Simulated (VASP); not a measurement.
# TiSb2 (I4/mcm) in VASP: a series of runs

The runs below take TiSb2 through single point, with PBEsol.

Program: VASP 6.6.1. These are calculated values, not measurements. Logs are shortened: lines on timing, memory, paths and dates and some standing lists are left out, and cuts for length are marked.

### 1 The cell of the first run

Symmetry: I4/mcm, No. 140, tetragonal system. Conventional cell: a = 6.514 Å, b = 6.514 Å, c = 5.572 Å, α = 90.00°, β = 90.00°, γ = 90.00°. Ti (site symmetry 422) has 2 Ti at 2.79 Å and 8 Sb at 2.84 Å within 3.7 Å. Sb (site symmetry m2m) has 11 Sb at 2.82 to 3.49 Å and 4 Ti at 2.84 Å within 3.7 Å.

### 2 Single point, PBEsol (19.70 Å³/atom)

File INCAR:

```
SYSTEM = TiSb2
PREC = Accurate
ENCUT = 520
EDIFF = 1E-6
ISMEAR = 0
SIGMA = 0.1
LREAL = .False.
LASPH = .True.
NELM = 100
ALGO = Normal
ISIF = 2
LWAVE = .False.
LCHARG = .False.
GGA = PS
NBANDS = 31
```

File KPOINTS:

```
Automatic mesh
0
Gamma
  8 8 8
  0 0 0
```

File POSCAR:

```
TiSb2
1.0
   -3.2570677151      3.2570677151      2.7861846593
    3.2570677151     -3.2570677151      2.7861846593
    3.2570677151      3.2570677151     -2.7861846593
Ti Sb
2 4
Direct
    0.2500000000      0.2500000000      0.0000000000
    0.7500000000      0.7500000000      0.0000000000
    0.6532562928      0.1532562928      0.8065125855
    0.1532562928      0.3467437072      0.5000000000
    0.3467437072      0.8467437072      0.1934874145
    0.8467437072      0.6532562928      0.5000000000
```

Potentials or basis: VASP PAW PBE potentials, release 64 (Ti_sv, Sb).

Command:

```
cat potpaw_PBE.64/Ti_sv/POTCAR potpaw_PBE.64/Sb/POTCAR > POTCAR
mpirun -np 1 vasp_std > vasp.out
```

OUTCAR:

```text
SYSTEM = TiSb2
   PREC = Accurate
   ENCUT = 520
   EDIFF = 1E-6
   ISMEAR = 0
   LREAL = .False.
   LASPH = .True.
   NELM = 100
   ISIF = 2
   GGA = PS

 ion  position               nearest neighbor table
   1  0.250  0.250  0.000-   2 2.79   2 2.79   4 2.84   4 2.84   6 2.84   6 2.84   3 2.84   5 2.84
                             3 2.84   5 2.84
   2  0.750  0.750  0.000-   1 2.79   1 2.79   6 2.84   6 2.84   4 2.84   4 2.84   5 2.84   3 2.84
                             5 2.84   3 2.84
   3  0.653  0.153  0.807-   5 2.82   2 2.84   1 2.84   2 2.84   1 2.84   5 3.31   5 3.31   6 3.43
                             4 3.43   4 3.43   6 3.43   6 3.49   4 3.49   4 3.49   6 3.49
   4  0.153  0.347  0.500-   6 2.82   1 2.84   2 2.84   1 2.84   2 2.84   6 3.31   6 3.31   5 3.43
                             3 3.43   3 3.43   5 3.43   3 3.49   5 3.49   3 3.49   5 3.49
   5  0.347  0.847  0.193-   3 2.82   1 2.84   2 2.84   1 2.84   2 2.84   3 3.31   3 3.31   6 3.43
                             4 3.43   6 3.43   4 3.43   6 3.49   4 3.49   6 3.49   4 3.49
   6  0.847  0.653  0.500-   4 2.82   2 2.84   1 2.84   2 2.84   1 2.84   4 3.31   4 3.31   5 3.43
                             3 3.43   3 3.43   5 3.43   3 3.49   5 3.49   5 3.49   3 3.49

  LATTYP: Found a body centered tetragonal cell.
 ALAT       =     6.5141354302
 C/A-ratio  =     0.8554273055

  Lattice vectors:

 A1 = (  -3.2570677151,   3.2570677151,   2.7861846593)
 A2 = (   3.2570677151,  -3.2570677151,   2.7861846593)
 A3 = (   3.2570677151,   3.2570677151,  -2.7861846593)

Analysis of symmetry for initial positions (statically):
=====================================================================
 Subroutine PRICEL returns:
 Original cell was already a primitive cell.

 Routine SETGRP: Setting up the symmetry group for a
 body centered tetragonal supercell.

 Subroutine GETGRP returns: Found 16 space group operations
 (whereof  8 operations were pure point group operations)
 out of a pool of 16 trial point group operations.

The static configuration has the point symmetry C_4h.
 The point group associated with its full space group is D_4h.

Analysis of symmetry for dynamics (positions and initial velocities):
=====================================================================
 Subroutine PRICEL returns:
 Original cell was already a primitive cell.

 Routine SETGRP: Setting up the symmetry group for a
 body centered tetragonal supercell.

 Subroutine GETGRP returns: Found 16 space group operations
 (whereof  8 operations were pure point group operations)
 out of a pool of 16 trial point group operations.

The dynamic configuration has the point symmetry C_4h.
 The point group associated with its full space group is D_4h.

 Subroutine INISYM returns: Found 16 space group operations
 (whereof  8 operations are pure point group operations),
 and found     1 'primitive' translations

----------------------------------------------------------------------------------------

                                     Primitive cell

  volume of cell :     118.2288

  direct lattice vectors                    reciprocal lattice vectors
    -3.257067715  3.257067715  2.786184659     0.000000000  0.153512313  0.179456878
     3.257067715 -3.257067715  2.786184659     0.153512313  0.000000000  0.179456878
     3.257067715  3.257067715 -2.786184659     0.153512313  0.153512313  0.000000000

  length of vectors
     5.383289437  5.383289437  5.383289437     0.236158424  0.236158424  0.217099196

  position of ions in fractional coordinates (direct lattice)
     0.250000000  0.250000000  0.000000000
     0.750000000  0.750000000  0.000000000
     0.653256293  0.153256293  0.806512586
     0.153256293  0.346743707  0.500000000
     0.346743707  0.846743707  0.193487414
     0.846743707  0.653256293  0.500000000

  ion indices of the primitive-cell ions
   primitive index   ion index
                 1           1
                 2           2
                 3           3
                 4           4
                 5           5
                 6           6

----------------------------------------------------------------------------------------

 KPOINTS: Automatic mesh

Automatic generation of k-mesh.
 Grid dimensions read from file:
 generate k-points for:    8    8    8

 Generating k-lattice:

  Cartesian coordinates                     Fractional coordinates (reciprocal lattice)
     0.000000000  0.019189039  0.022432110     0.125000000  0.000000000  0.000000000
     0.019189039  0.000000000  0.022432110     0.000000000  0.125000000  0.000000000
     0.019189039  0.019189039  0.000000000     0.000000000  0.000000000  0.125000000

  Length of vectors
     0.029519803  0.029519803  0.027137399

  Shift w.r.t. Gamma in fractional coordinates (k-lattice)
     0.000000000  0.000000000  0.000000000

 Subroutine IBZKPT returns following result:
 ===========================================

[... 68 lines left out ...]
  ext. energy  EPLUGINS =         0.00000000
  ---------------------------------------------------
  free energy    TOTEN  =       -37.57656570 eV

  energy without entropy =      -37.56883928  energy(sigma->0) =      -37.57270249

 E-fermi :  10.8205     XC(G=0): -11.4800

 val. band max:       10.8095923402   @ k =   0.2500   0.2500   0.2500
 cond. band min:      10.8293353776   @ k =   0.3750   0.2500   0.1250
 fundamental gap:      0.0197430374
 Fermi energy:        10.8204821668

 k-point     1 :       0.0000    0.0000    0.0000
  band No.  band energies     occupation
      1     -45.7736      2.00000
      2     -45.7033      2.00000
      3     -22.3746      2.00000
      4     -22.2316      2.00000
      5     -22.2316      2.00000
      6     -22.1644      2.00000
[... 23 lines left out ...]
     30      13.5491      0.00000
     31      14.5485      0.00000

 k-point     2 :       0.1250    0.0000    0.0000
  band No.  band energies     occupation
      1     -45.7709      2.00000
      2     -45.7060      2.00000
      3     -22.3545      2.00000
      4     -22.2291      2.00000
      5     -22.2291      2.00000
      6     -22.1670      2.00000
[... 23 lines left out ...]
     30      13.5019      0.00000
     31      14.3333      0.00000

 k-point     3 :       0.2500    0.0000    0.0000
  band No.  band energies     occupation
      1     -45.7634      2.00000
      2     -45.7137      2.00000
      3     -22.2968      2.00000
      4     -22.2221      2.00000
      5     -22.2221      2.00000
      6     -22.1746      2.00000
[... 23 lines left out ...]
     30      13.5985      0.00000
     31      13.6278      0.00000

 k-point     4 :       0.3750    0.0000    0.0000
  band No.  band energies     occupation
      1     -45.7520      2.00000
      2     -45.7252      2.00000
      3     -22.2115      2.00000
      4     -22.2114      2.00000
      5     -22.2099      2.00000
      6     -22.1858      2.00000
[... 23 lines left out ...]
     30      13.3458      0.00000
     31      14.0380      0.00000

 k-point     5 :       0.5000    0.0000    0.0000
  band No.  band energies     occupation
      1     -45.7386      2.00000
      2     -45.7386      2.00000
      3     -22.1988      2.00000
      4     -22.1988      2.00000
      5     -22.1987      2.00000
      6     -22.1987      2.00000
[... 23 lines left out ...]
     30      13.4312      0.00000
     31      14.1076      0.00000
[... 542 lines left out ...]
     30      13.9722      0.00000
     31      14.7366      0.00000

 k-point    22 :       0.1250    0.1250    0.1250
  band No.  band energies     occupation
      1     -45.7633      2.00000
      2     -45.7137      2.00000
      3     -22.2970      2.00000
      4     -22.2247      2.00000
      5     -22.2210      2.00000
      6     -22.1758      2.00000
[... 23 lines left out ...]
     30      13.6287      0.00000
     31      13.8622      0.00000

 k-point    23 :       0.2500    0.1250    0.1250
  band No.  band energies     occupation
      1     -45.7520      2.00000
      2     -45.7252      2.00000
      3     -22.2142      2.00000
      4     -22.2100      2.00000
      5     -22.2095      2.00000
      6     -22.1877      2.00000
[... 23 lines left out ...]
     30      13.5643      0.00000
     31      13.7970      0.00000

 k-point    24 :       0.3750    0.1250    0.1250
  band No.  band energies     occupation
      1     -45.7386      2.00000
      2     -45.7386      2.00000
      3     -22.2012      2.00000
      4     -22.2012      2.00000
      5     -22.1963      2.00000
      6     -22.1963      2.00000
[... 23 lines left out ...]
     30      13.3595      0.00000
     31      13.9453      0.00000

 [... further k-points ...]

------------------------ aborting loop because EDIFF is reached ----------------------------------------

  FORCE on cell =-STRESS in cart. coord.  units (eV):
  Direction    XX          YY          ZZ          XY          YZ          ZX
  --------------------------------------------------------------------------------------
  -------------------------------------------------------------------------------------
  Total        5.3664696      5.3664696      5.1920152      0.0000000      0.0000000      0.0000000
  in kB       72.7236703     72.7236703     70.3595536      0.0000000      0.0000000      0.0000000
  external PRESSURE =      71.9356314 kB  Pullay stress =       0.0000000 kB

 VOLUME and BASIS-vectors are now :
 -----------------------------------------------------------------------------
  energy-cutoff  :      520.00
  volume of cell :      118.23
      direct lattice vectors                 reciprocal lattice vectors
    -3.257067715  3.257067715  2.786184659     0.000000000  0.153512313  0.179456878
     3.257067715 -3.257067715  2.786184659     0.153512313  0.000000000  0.179456878
     3.257067715  3.257067715 -2.786184659     0.153512313  0.153512313  0.000000000

 POSITION                                       TOTAL-FORCE (eV/Angst)
 -----------------------------------------------------------------------------------
      0.00000      0.00000      1.39309         0.000000      0.000000     -0.000000
      0.00000      0.00000      4.17928         0.000000      0.000000     -0.000000
      0.99833      4.25540      0.00000         0.023258      0.023258      0.000000
      2.25874      0.99833      0.00000        -0.023258      0.023258     -0.000000
      2.25874     -0.99833      2.78618        -0.023258     -0.023258     -0.000000
      0.99833      2.25874      2.78618         0.023258     -0.023258     -0.000000
 -----------------------------------------------------------------------------------
    total drift:                               -0.000000     -0.000000      0.000000

  FREE ENERGIE OF THE ION-ELECTRON SYSTEM (eV)
  ---------------------------------------------------
  free  energy   TOTEN  =       -37.5765657023 eV

  energy  without entropy=      -37.5688392798  energy(sigma->0) =      -37.57270249
```

It took 98 s on 1 thread of Intel Xeon 6975P-C (Granite Rapids), shared host; peak memory 0.35 GiB.

What came out:

```
Free energy            : -37.5766 eV
Pressure               : 7.2 GPa
Largest force          : 0.033 eV/Å
Band gap on the k mesh : zero (bands 22 and 23 overlap by 0.62 eV)
```

Forces in eV/Å, atoms in the order of the input:
```
Ti   0.000  0.000  0.000
Ti   0.000  0.000  0.000
Sb   0.023  0.023  0.000
Sb  -0.023  0.023  0.000
Sb  -0.023 -0.023  0.000
Sb   0.023 -0.023  0.000
```

Levels at points of the mesh, in eV from the Fermi level:
| k point | band 19 | band 20 | band 21 | band 22 | band 23 | band 24 | band 25 | band 26 |
| --- | --- | --- | --- | --- | --- | --- | --- | --- |
| (0.00, 0.00, 0.00) | -3.34 | -2.50 | -1.90 | -1.04 | 0.38 | 0.83 | 1.63 | 1.63 |
| (0.50, 0.00, 0.00) | -1.34 | -1.34 | -0.63 | -0.63 | 0.52 | 0.52 | 1.04 | 1.04 |
| (0.50, 0.50, 0.00) | -2.64 | -2.02 | -0.88 | -0.78 | 0.42 | 0.71 | 1.22 | 2.05 |
| (0.50, 0.50, 0.50) | -0.68 | -0.61 | -0.60 | 0.61 | 0.61 | 0.67 | 0.80 | 2.12 |

Caveat: the cell stands under pressure; the PAW data sets were made with another functional, which shifts forces and pressure a little; spin-orbit coupling is left out, which moves the levels of the heavy elements.

### 3 Single point, PBEsol (20.33 Å³/atom)

This run uses another cell than the first one, of 20.33 Å³/atom.

INCAR: that of step 2 with these lines changed.

```diff
@@ -8,3 +8,3 @@
 LASPH = .True.
-NELM = 100
+NELM = 80
 ALGO = Normal
```

File KPOINTS:

```
regular mesh
0
Gamma
  8 8 8
  0 0 0
```

File POSCAR:

```
TiSb2
1.0
   -3.2884304384      3.2884304384      2.8205255221
    3.2884304384     -3.2884304384      2.8205255221
    3.2884304384      3.2884304384     -2.8205255221
Ti Sb
2 4
Direct
    0.2500000000      0.2500000000      0.0000000000
    0.7500000000      0.7500000000      0.0000000000
    0.6530808272      0.1530808272      0.8061616543
    0.1530808272      0.3469191728      0.5000000000
    0.3469191728      0.8469191728      0.1938383457
    0.8469191728      0.6530808272      0.5000000000
```

Potentials or basis: VASP PAW PBE potentials, release 64 (Ti_sv, Sb).

Command:

```
cat potpaw_PBE.64/Ti_sv/POTCAR potpaw_PBE.64/Sb/POTCAR > POTCAR
mpirun -np 1 vasp_std > vasp.out
```

Run time: 2.1 min. Hardware: 1 thread of Intel Xeon 6975P-C (Granite Rapids), shared host; peak memory 0.36 GiB.

Results (log left out):

| Property | Result |
| --- | --- |
| Free energy | -37.6998 eV |
| Pressure | 3.4 GPa |
| Largest force | 0.029 eV/Å |
| Band gap on the k mesh | zero (bands 22 and 23 overlap by 0.59 eV) |

Forces on the atoms (eV/Å):
```
Ti   0.000  0.000  0.000
Ti   0.000  0.000  0.000
Sb   0.020  0.020  0.000
Sb  -0.020  0.020  0.000
Sb  -0.020 -0.020  0.000
Sb   0.020 -0.020  0.000
```

Stress tensor (GPa, compression positive):
```
3.39 0.00 0.00
0.00 3.39 0.00
0.00 0.00 3.29
```

Levels at points of the mesh, in eV from the Fermi level:
| k point | band 18 | band 19 | band 20 | band 21 | band 22 | band 23 | band 24 | band 25 | band 26 | band 27 |
| --- | --- | --- | --- | --- | --- | --- | --- | --- | --- | --- |
| (0.00, 0.00, 0.00) | -3.22 | -3.22 | -2.48 | -1.82 | -0.99 | 0.37 | 0.82 | 1.53 | 1.53 | 1.93 |
| (0.50, 0.00, 0.00) | -2.05 | -1.31 | -1.31 | -0.61 | -0.61 | 0.50 | 0.50 | 1.01 | 1.01 | 1.96 |
| (0.50, 0.50, 0.00) | -2.81 | -2.57 | -1.99 | -0.82 | -0.73 | 0.36 | 0.69 | 1.16 | 1.96 | 2.12 |
| (0.50, 0.50, 0.50) | -2.19 | -0.64 | -0.64 | -0.58 | 0.60 | 0.60 | 0.66 | 0.78 | 2.05 | 2.05 |

Caveat: the cell stands under pressure; the PAW data sets were made with another functional, which shifts forces and pressure a little; spin-orbit coupling is left out, which moves the levels of the heavy elements.

### 4 Single point, PBEsol

This run uses another cell than the first one, of 20.96 Å³/atom.

File INCAR:

```
SYSTEM = TiSb2
PREC = Accurate ; ENCUT = 520
EDIFF = 1E-6 ; ISMEAR = 0
SIGMA = 0.1 ; LREAL = .FALSE.
LASPH = .TRUE. ; NELM = 80
ALGO = Normal ; ISIF = 2
LWAVE = .FALSE. ; LCHARG = .FALSE.
GGA = PS ; NBANDS = 31
```

File KPOINTS:

```
regular mesh
0
G
  8 8 8
  0 0 0
```

File POSCAR:

```
TiSb2
1.0
   -3.3175711963      3.3175711963      2.8569004999
    3.3175711963     -3.3175711963      2.8569004999
    3.3175711963      3.3175711963     -2.8569004999
Ti Sb
2 4
Direct
    0.2500000000      0.2500000000      0.0000000000
    0.7500000000      0.7500000000      0.0000000000
    0.6530229855      0.1530229855      0.8060459711
    0.1530229855      0.3469770145      0.5000000000
    0.3469770145      0.8469770145      0.1939540289
    0.8469770145      0.6530229855      0.5000000000
```

Command:

```
cat potpaw_PBE.64/Ti_sv/POTCAR potpaw_PBE.64/Sb/POTCAR > POTCAR
mpirun -np 1 vasp_std > vasp.out
```

Wall time 2.6 min (1 thread of Intel Xeon 6975P-C (Granite Rapids), shared host); peak memory 0.37 GiB.

The run converged. Its results:

* Free energy: -37.7399 eV
* Pressure: 0.1 GPa
* Largest force: 0.012 eV/Å
* Band gap on the k mesh: zero (bands 22 and 23 overlap by 0.58 eV)

Forces on the atoms (eV/Å):
```
Ti   0.000  0.000  0.000
Ti   0.000  0.000  0.000
Sb   0.009  0.009  0.000
Sb  -0.009  0.009  0.000
Sb  -0.009 -0.009  0.000
Sb   0.009 -0.009  0.000
```

Stress tensor (GPa, compression positive):
```
0.15 0.00 0.00
0.00 0.15 0.00
0.00 0.00 0.03
```

Levels at points of the mesh, in eV from the Fermi level:
```
           k point  band 20  band 21  band 22  band 23  band 24  band 25
(0.00, 0.00, 0.00)    -2.48    -1.73    -0.93     0.36     0.80     1.45
(0.50, 0.00, 0.00)    -1.27    -0.59    -0.59     0.49     0.49     0.98
(0.50, 0.50, 0.00)    -1.95    -0.77    -0.68     0.31     0.68     1.09
(0.50, 0.50, 0.50)    -0.59    -0.54     0.58     0.58     0.64     0.77
```

Caveat: the PAW data sets were made with another functional, which shifts forces and pressure a little; spin-orbit coupling is left out, which moves the levels of the heavy elements.

### 5 Single point, PBEsol (21.59 Å³/atom)

This run uses another cell than the first one, of 21.59 Å³/atom.

File INCAR:

```
ALGO = Normal
EDIFF = 1E-6
ENCUT = 520
GGA = PS
ISIF = 2
ISMEAR = 0
LASPH = True
LCHARG = False
LREAL = False
LWAVE = False
NBANDS = 31
NELM = 100
PREC = Accurate
SIGMA = 0.1
```

File KPOINTS:

```
k-points
0
Gamma
  8 8 8
```

File POSCAR:

```
TiSb2
1.0
   -3.3455848320      3.3455848320      2.8935350687
    3.3455848320     -3.3455848320      2.8935350687
    3.3455848320      3.3455848320     -2.8935350687
Ti Sb
2 4
Direct
    0.2500000000      0.2500000000      0.0000000000
    0.7500000000      0.7500000000      0.0000000000
    0.6528674501      0.1528674501      0.8057349001
    0.1528674501      0.3471325499      0.5000000000
    0.3471325499      0.8471325499      0.1942650999
    0.8471325499      0.6528674501      0.5000000000
```

Command:

```
cat potpaw_PBE.64/Ti_sv/POTCAR potpaw_PBE.64/Sb/POTCAR > POTCAR
mpirun -np 1 vasp_std > vasp.out
```

Run time: 2.4 min. Hardware: 1 thread of Intel Xeon 6975P-C (Granite Rapids), shared host; peak memory 0.37 GiB.

It converged, with:

```yaml
Free_energy: -37.7095 eV
Pressure: -2.6 GPa
Largest_force: 0.009 eV/Å
Band_gap_on_the_k_mesh: zero (bands 22 and 23 overlap by 0.56 eV)
```

Forces in eV/Å, atoms in the order of the input:
```
Ti   0.000  0.000  0.000
Ti   0.000  0.000  0.000
Sb   0.007  0.007  0.000
Sb  -0.007  0.007  0.000
Sb  -0.007 -0.007  0.000
Sb   0.007 -0.007  0.000
```

Stress tensor (GPa, compression positive):
```
-2.58  0.00  0.00
 0.00 -2.58  0.00
 0.00  0.00 -2.73
```

Levels at points of the mesh, in eV from the Fermi level:
| k point | band 19 | band 20 | band 21 | band 22 | band 23 | band 24 | band 25 | band 26 |
| --- | --- | --- | --- | --- | --- | --- | --- | --- |
| (0.00, 0.00, 0.00) | -3.01 | -2.47 | -1.64 | -0.88 | 0.35 | 0.78 | 1.38 | 1.38 |
| (0.50, 0.00, 0.00) | -1.24 | -1.24 | -0.58 | -0.58 | 0.47 | 0.47 | 0.95 | 0.95 |
| (0.50, 0.50, 0.00) | -2.43 | -1.93 | -0.72 | -0.64 | 0.26 | 0.67 | 1.03 | 1.78 |
| (0.50, 0.50, 0.50) | -0.70 | -0.54 | -0.50 | 0.57 | 0.57 | 0.63 | 0.75 | 1.92 |

Caveat: the PAW data sets were made with another functional, which shifts forces and pressure a little; spin-orbit coupling is left out, which moves the levels of the heavy elements.

### 6 Summary

| cell | gap on the mesh (eV) | pressure (GPa) | largest force (eV/Å) |
| --- | --- | --- | --- |
| a = 5.383 Å, angles 105.5, 105.5, 117.7°, 6 atoms | none | 7.2 | 0.03 |
| a = 5.439 Å, angles 105.6, 105.6, 117.5°, 6 atoms | none | 3.4 | 0.03 |
| a = 5.493 Å, angles 105.7, 105.7, 117.3°, 6 atoms | none | 0.1 | 0.01 |
| a = 5.546 Å, angles 105.8, 105.8, 117.1°, 6 atoms | none | -2.6 | 0.01 |

Alike in all rows: task single point; level PBEsol; potentials or basis VASP PAW PBE potentials, release 64 (Ti_sv, Sb); no spin polarisation; k mesh 8 × 8 × 8; cutoff (eV) 520; smearing gaussian 0.1 eV.

Caveats: the PAW data sets were made with another functional, which shifts forces and pressure a little; spin-orbit coupling is left out, which moves the levels of the heavy elements; the cell stands under pressure (at least some runs).

Total energies depend on the potentials used, so only differences within one code and one set of settings carry meaning.
